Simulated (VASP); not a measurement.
# Si (I4_1/amd) in VASP: further runs, part 2 of 2

VASP 6.6.1.

**5. Single point, PBE (19.96 Å³/atom)**

This run uses another cell than the first one, of 19.96 Å³/atom.

INCAR reads:

```
SYSTEM = Si
  ALGO = Normal
  EDIFF = 1E-7
  ENCUT = 520
  GGA = PE
  ISIF = 2
  ISMEAR = 0
  LASPH = .TRUE.
  LCHARG = .FALSE.
  LREAL = .FALSE.
  LWAVE = .FALSE.
  NBANDS = 11
  NELM = 100
  PREC = Accurate
  SIGMA = 0.05
```

KPOINTS reads:

```
k-points
0
G
  10 10 10
  0 0 0
```

POSCAR reads:

```
Si
1.0
    0.0000000000      2.8825080989      2.4028587512
    2.8825080989      0.0000000000      2.4028587512
    2.8825080989      2.8825080989      0.0000000000
Si
2
Direct
    0.5000000000      0.5000000000      0.5000000000
    0.7500000000      0.7500000000      0.7500000000
```

Potentials or basis: VASP PAW PBE potentials, release 64 (Si).

The run is started by

```bash
$ cat potpaw_PBE.64/Si/POTCAR > POTCAR
$ mpirun -np 1 vasp_std > vasp.out
```

OUTCAR:

```text
SYSTEM = Si
   EDIFF = 1E-7
   ENCUT = 520
   GGA = PE
   ISIF = 2
   ISMEAR = 0
   LASPH = .TRUE.
   LREAL = .FALSE.
   NELM = 100
   PREC = Accurate

 ion  position               nearest neighbor table
   1  0.500  0.500  0.500-   2 2.37   2 2.37   2 2.37   2 2.37
   2  0.750  0.750  0.750-   1 2.37   1 2.37   1 2.37   1 2.37

  LATTYP: Found a body centered tetragonal cell.
 ALAT       =     4.0764820471
 C/A-ratio  =     1.1788884256

  Lattice vectors:

 A1 = (   0.0000000000,  -2.8825080989,  -2.4028587512)
 A2 = (   0.0000000000,   2.8825080989,  -2.4028587512)
 A3 = (   2.8825080989,   0.0000000000,   2.4028587512)

Analysis of symmetry for initial positions (statically):
=====================================================================
 Subroutine PRICEL returns:
 Original cell was already a primitive cell.

 Routine SETGRP: Setting up the symmetry group for a
 body centered tetragonal supercell.

 Subroutine GETGRP returns: Found 16 space group operations
 (whereof  8 operations were pure point group operations)
 out of a pool of 16 trial point group operations.

The static configuration has the point symmetry D_2d.
 The point group associated with its full space group is D_4h.

Analysis of symmetry for dynamics (positions and initial velocities):
=====================================================================
 Subroutine PRICEL returns:
 Original cell was already a primitive cell.

 Routine SETGRP: Setting up the symmetry group for a
 body centered tetragonal supercell.

 Subroutine GETGRP returns: Found 16 space group operations
 (whereof  8 operations were pure point group operations)
 out of a pool of 16 trial point group operations.

The dynamic configuration has the point symmetry D_2d.
 The point group associated with its full space group is D_4h.

 Subroutine INISYM returns: Found 16 space group operations
 (whereof  8 operations are pure point group operations),
 and found     1 'primitive' translations

[... 115 lines left out ...]
  volume/ion in A,a.u.               =      19.96       134.73
  Fermi-wavevector in a.u.,A,eV,Ry     =   0.957940  1.810244 12.485378  0.917649
  Thomas-Fermi vector in A             =   2.087003
   LORBIT       =      0    0 simple, 1 ext, 2 COOP (PROOUT), +10 PAW based schemes
   GGA     = PE    functional components
   LHFCALC =     F    Hartree Fock is set to
   AEXX    =    0.0000 exact exchange contribution
   IVDW    =     0    specifies the selected vdW correction
   LEPSILON=     F    determine dielectric tensor
   LRPA    =     F    only Hartree local field effects (RPA)
 non-spin polarized calculation
 Gauss-broadening in eV      SIGMA  =   0.05
  energy-cutoff  :      520.00
  volume of cell :       39.93
 maximum number of plane-waves:      1097
   NGX = 13   NGY = 13   NGZ = 15

 number of electron       8.0000000 magnetization

 Free energy of the ion-electron system (eV)
  ---------------------------------------------------
  ext. energy  EPLUGINS =         0.00000000
  ---------------------------------------------------
  free energy    TOTEN  =       -10.64399441 eV

  energy without entropy =      -10.64379613  energy(sigma->0) =      -10.64389527

 E-fermi :   5.9104     XC(G=0):  -9.4709

 val. band max:        5.8709354345   @ k =   0.4000   0.3000   0.0000
 cond. band min:       5.9739128467   @ k =   0.1000   0.0000   0.1000
 fundamental gap:      0.1029774122
 Fermi energy:         5.9103836950

 k-point     1 :       0.0000    0.0000    0.0000
  band No.  band energies     occupation
      1      -6.0925      2.00000
      2       5.5483      2.00000
      3       5.5483      2.00000
      4       6.6082      0.00000
      5       8.1510      0.00000
      6       8.8489      0.00000
      7       8.8489      0.00000
      8       8.9630      0.00000
      9      12.0840      0.00000
     10      13.8621      0.00000
     11      14.5038      0.00000
[... 309 lines left out ...]
 k-point    24 :       0.4000    0.3000    0.0000
  band No.  band energies     occupation
      1      -3.4931      2.00000
      2       0.8492      2.00000
      3       2.6990      2.00000
      4       2.7377      2.00000
      5       5.8709      1.73548
      6       7.8734      0.00000
      7      12.5579      0.00000
      8      12.7970      0.00000
      9      15.8668      0.00000
     10      16.9369      0.00000
     11      18.9534      0.00000

 [... further k-points ...]
[... 5 lines left out ...]
  --------------------------------------------------------------------------------------
  -------------------------------------------------------------------------------------
  Total       -0.6994386     -0.6994386      1.9365614      0.0000000      0.0000000      0.0000000
  in kB      -28.0647284    -28.0647284     77.7038494      0.0000000      0.0000000      0.0000000
  external PRESSURE =       7.1914642 kB  Pullay stress =       0.0000000 kB

 VOLUME and BASIS-vectors are now :
 -----------------------------------------------------------------------------
  energy-cutoff  :      520.00
  volume of cell :       39.93
      direct lattice vectors                 reciprocal lattice vectors
     0.000000000  2.882508099  2.402858751    -0.173460050  0.173460050  0.208085473
     2.882508099  0.000000000  2.402858751     0.173460050 -0.173460050  0.208085473
     2.882508099  2.882508099  0.000000000     0.173460050  0.173460050 -0.208085473

 POSITION                                       TOTAL-FORCE (eV/Angst)
 -----------------------------------------------------------------------------------
      2.88251      2.88251      2.40286         0.000000     -0.000000     -0.000000
      4.32376      4.32376      3.60429        -0.000000      0.000000      0.000000
 -----------------------------------------------------------------------------------
    total drift:                                0.000000      0.000000     -0.000000

  FREE ENERGIE OF THE ION-ELECTRON SYSTEM (eV)
  ---------------------------------------------------
  free  energy   TOTEN  =       -10.6439944128 eV

  energy  without entropy=      -10.6437961347  energy(sigma->0) =      -10.64389527
```

OSZICAR:

```text
N       E                     dE             d eps       ncg     rms          rms(c)
DAV:   1     0.848369200046E+01    0.84837E+01   -0.33172E+03  2244   0.587E+02
DAV:   2    -0.102343709363E+02   -0.18718E+02   -0.17965E+02  2921   0.855E+01
DAV:   3    -0.108053652633E+02   -0.57099E+00   -0.56788E+00  2930   0.134E+01
DAV:   4    -0.108094332022E+02   -0.40679E-02   -0.40672E-02  2690   0.141E+00
DAV:   5    -0.108094733652E+02   -0.40163E-04   -0.40163E-04  2898   0.132E-01    0.474E+00
DAV:   6    -0.106940589212E+02    0.11541E+00   -0.66316E-02  2571   0.105E+00    0.286E+00
DAV:   7    -0.106430320433E+02    0.51027E-01   -0.11748E-01  2586   0.150E+00    0.189E-01
DAV:   8    -0.106438431490E+02   -0.81111E-03   -0.49229E-03  2567   0.392E-01    0.827E-02
DAV:   9    -0.106439817722E+02   -0.13862E-03   -0.17649E-04  2767   0.772E-02    0.505E-02
DAV:  10    -0.106439931843E+02   -0.11412E-04   -0.92149E-06  2747   0.190E-02    0.474E-03
DAV:  11    -0.106439944080E+02   -0.12237E-05   -0.16032E-06  2728   0.707E-03    0.314E-03
DAV:  12    -0.106439944128E+02   -0.47659E-08   -0.23117E-07  2630   0.306E-03
   1 F= -.10643994E+02 E0= -.10643895E+02  d E =-.198278E-03
```

Wall time 58 s (1 thread of Intel Xeon 8259CL, shared host); peak memory 0.17 GiB.

Results:

```yaml
Free_energy: -10.6440 eV
Pressure: 0.7 GPa
Band_gap_on_the_k_mesh: zero (bands 4 and 5 overlap by 1.22 eV)
```

Stress tensor (GPa, compression positive):
```
-2.81  0.00  0.00
 0.00 -2.81  0.00
 0.00  0.00  7.77
```

**6. Single point, PBE (19.96 Å³/atom)**

This run uses another cell than the first one, of 19.96 Å³/atom.

INCAR reads:

```
SYSTEM = Si
ALGO = Normal
EDIFF = 1E-7
ENCUT = 520
GGA = PE
ISIF = 2
ISMEAR = 0
LASPH = .TRUE.
LCHARG = .FALSE.
LREAL = .FALSE.
LWAVE = .FALSE.
NBANDS = 11
NELM = 100
PREC = Accurate
SIGMA = 0.05
```

KPOINTS is that of step 5.

POSCAR reads:

```
Si
1.0
    0.0000000000      2.7459063153      2.6478774599
    2.7459063153      0.0000000000      2.6478774599
    2.7459063153      2.7459063153      0.0000000000
Si
2
Direct
    0.5000000000      0.5000000000      0.5000000000
    0.7500000000      0.7500000000      0.7500000000
```

Potentials or basis: VASP PAW PBE potentials, release 64 (Si).

The run is started by

```bash
$ cat potpaw_PBE.64/Si/POTCAR > POTCAR
$ mpirun -np 1 vasp_std > vasp.out
```

Run time: 40 s. Hardware: 1 thread of Intel Xeon 8259CL, shared host; peak memory 0.17 GiB.

It converged, with:

* Free energy: -10.8325 eV
* Pressure: 2.2 GPa
* Band gap on the k mesh: 0.19 eV (least direct gap 2.32 eV)

Stress tensor (GPa, compression positive):
```
1.07 0.00 0.00
0.00 1.07 0.00
0.00 0.00 4.37
```

Levels at points of the mesh, in eV from the valence-band top:
```csv
k point,band 1,band 2,band 3,band 4,band 5,band 6,band 7,band 8,band 9
"(0.00, 0.00, 0.00)",-12.14,-0.25,-0.25,0.00,2.32,2.45,2.45,3.22,7.23
"(0.50, 0.00, 0.00)",-9.80,-7.14,-1.53,-1.20,1.34,3.04,3.37,7.58,10.16
"(0.50, 0.50, 0.00)",-7.84,-7.84,-3.20,-3.20,0.35,0.35,9.93,9.93,10.90
"(0.50, 0.00, 0.50)",-8.06,-8.06,-2.92,-2.92,0.64,0.64,9.79,9.79,10.97
```

**7. The runs side by side**

```csv
cell,gap on the mesh (eV),pressure (GPa)
"a = 3.919, b = 3.919, c = 3.625 Å, angles 62.5, 62.5, 55.1°, 2 atoms",none,4.0
"a = 3.856, b = 3.856, c = 3.714 Å, angles 61.2, 61.2, 57.6°, 2 atoms",0.13,4.6
"a = 3.764, b = 3.764, c = 3.898 Å, angles 58.8, 58.8, 62.4°, 2 atoms",none,4.6
"a = 3.753, b = 3.753, c = 4.076 Å, angles 57.1, 57.1, 65.8°, 2 atoms",none,0.7
"a = 3.815, b = 3.815, c = 3.883 Å, angles 59.4, 59.4, 61.2°, 2 atoms",0.19,2.2
```

Alike in all rows: task single point; level PBE; potentials or basis VASP PAW PBE potentials, release 64 (Si); no spin polarisation; k mesh 10 × 10 × 10; cutoff (eV) 520; smearing gaussian 0.05 eV.

Caveats: the cell stands under pressure (at least some runs); semilocal functionals underestimate gaps, so a narrow gap can read as zero (at least some runs).

Absolute energies hang on the potentials; compare differences alone.
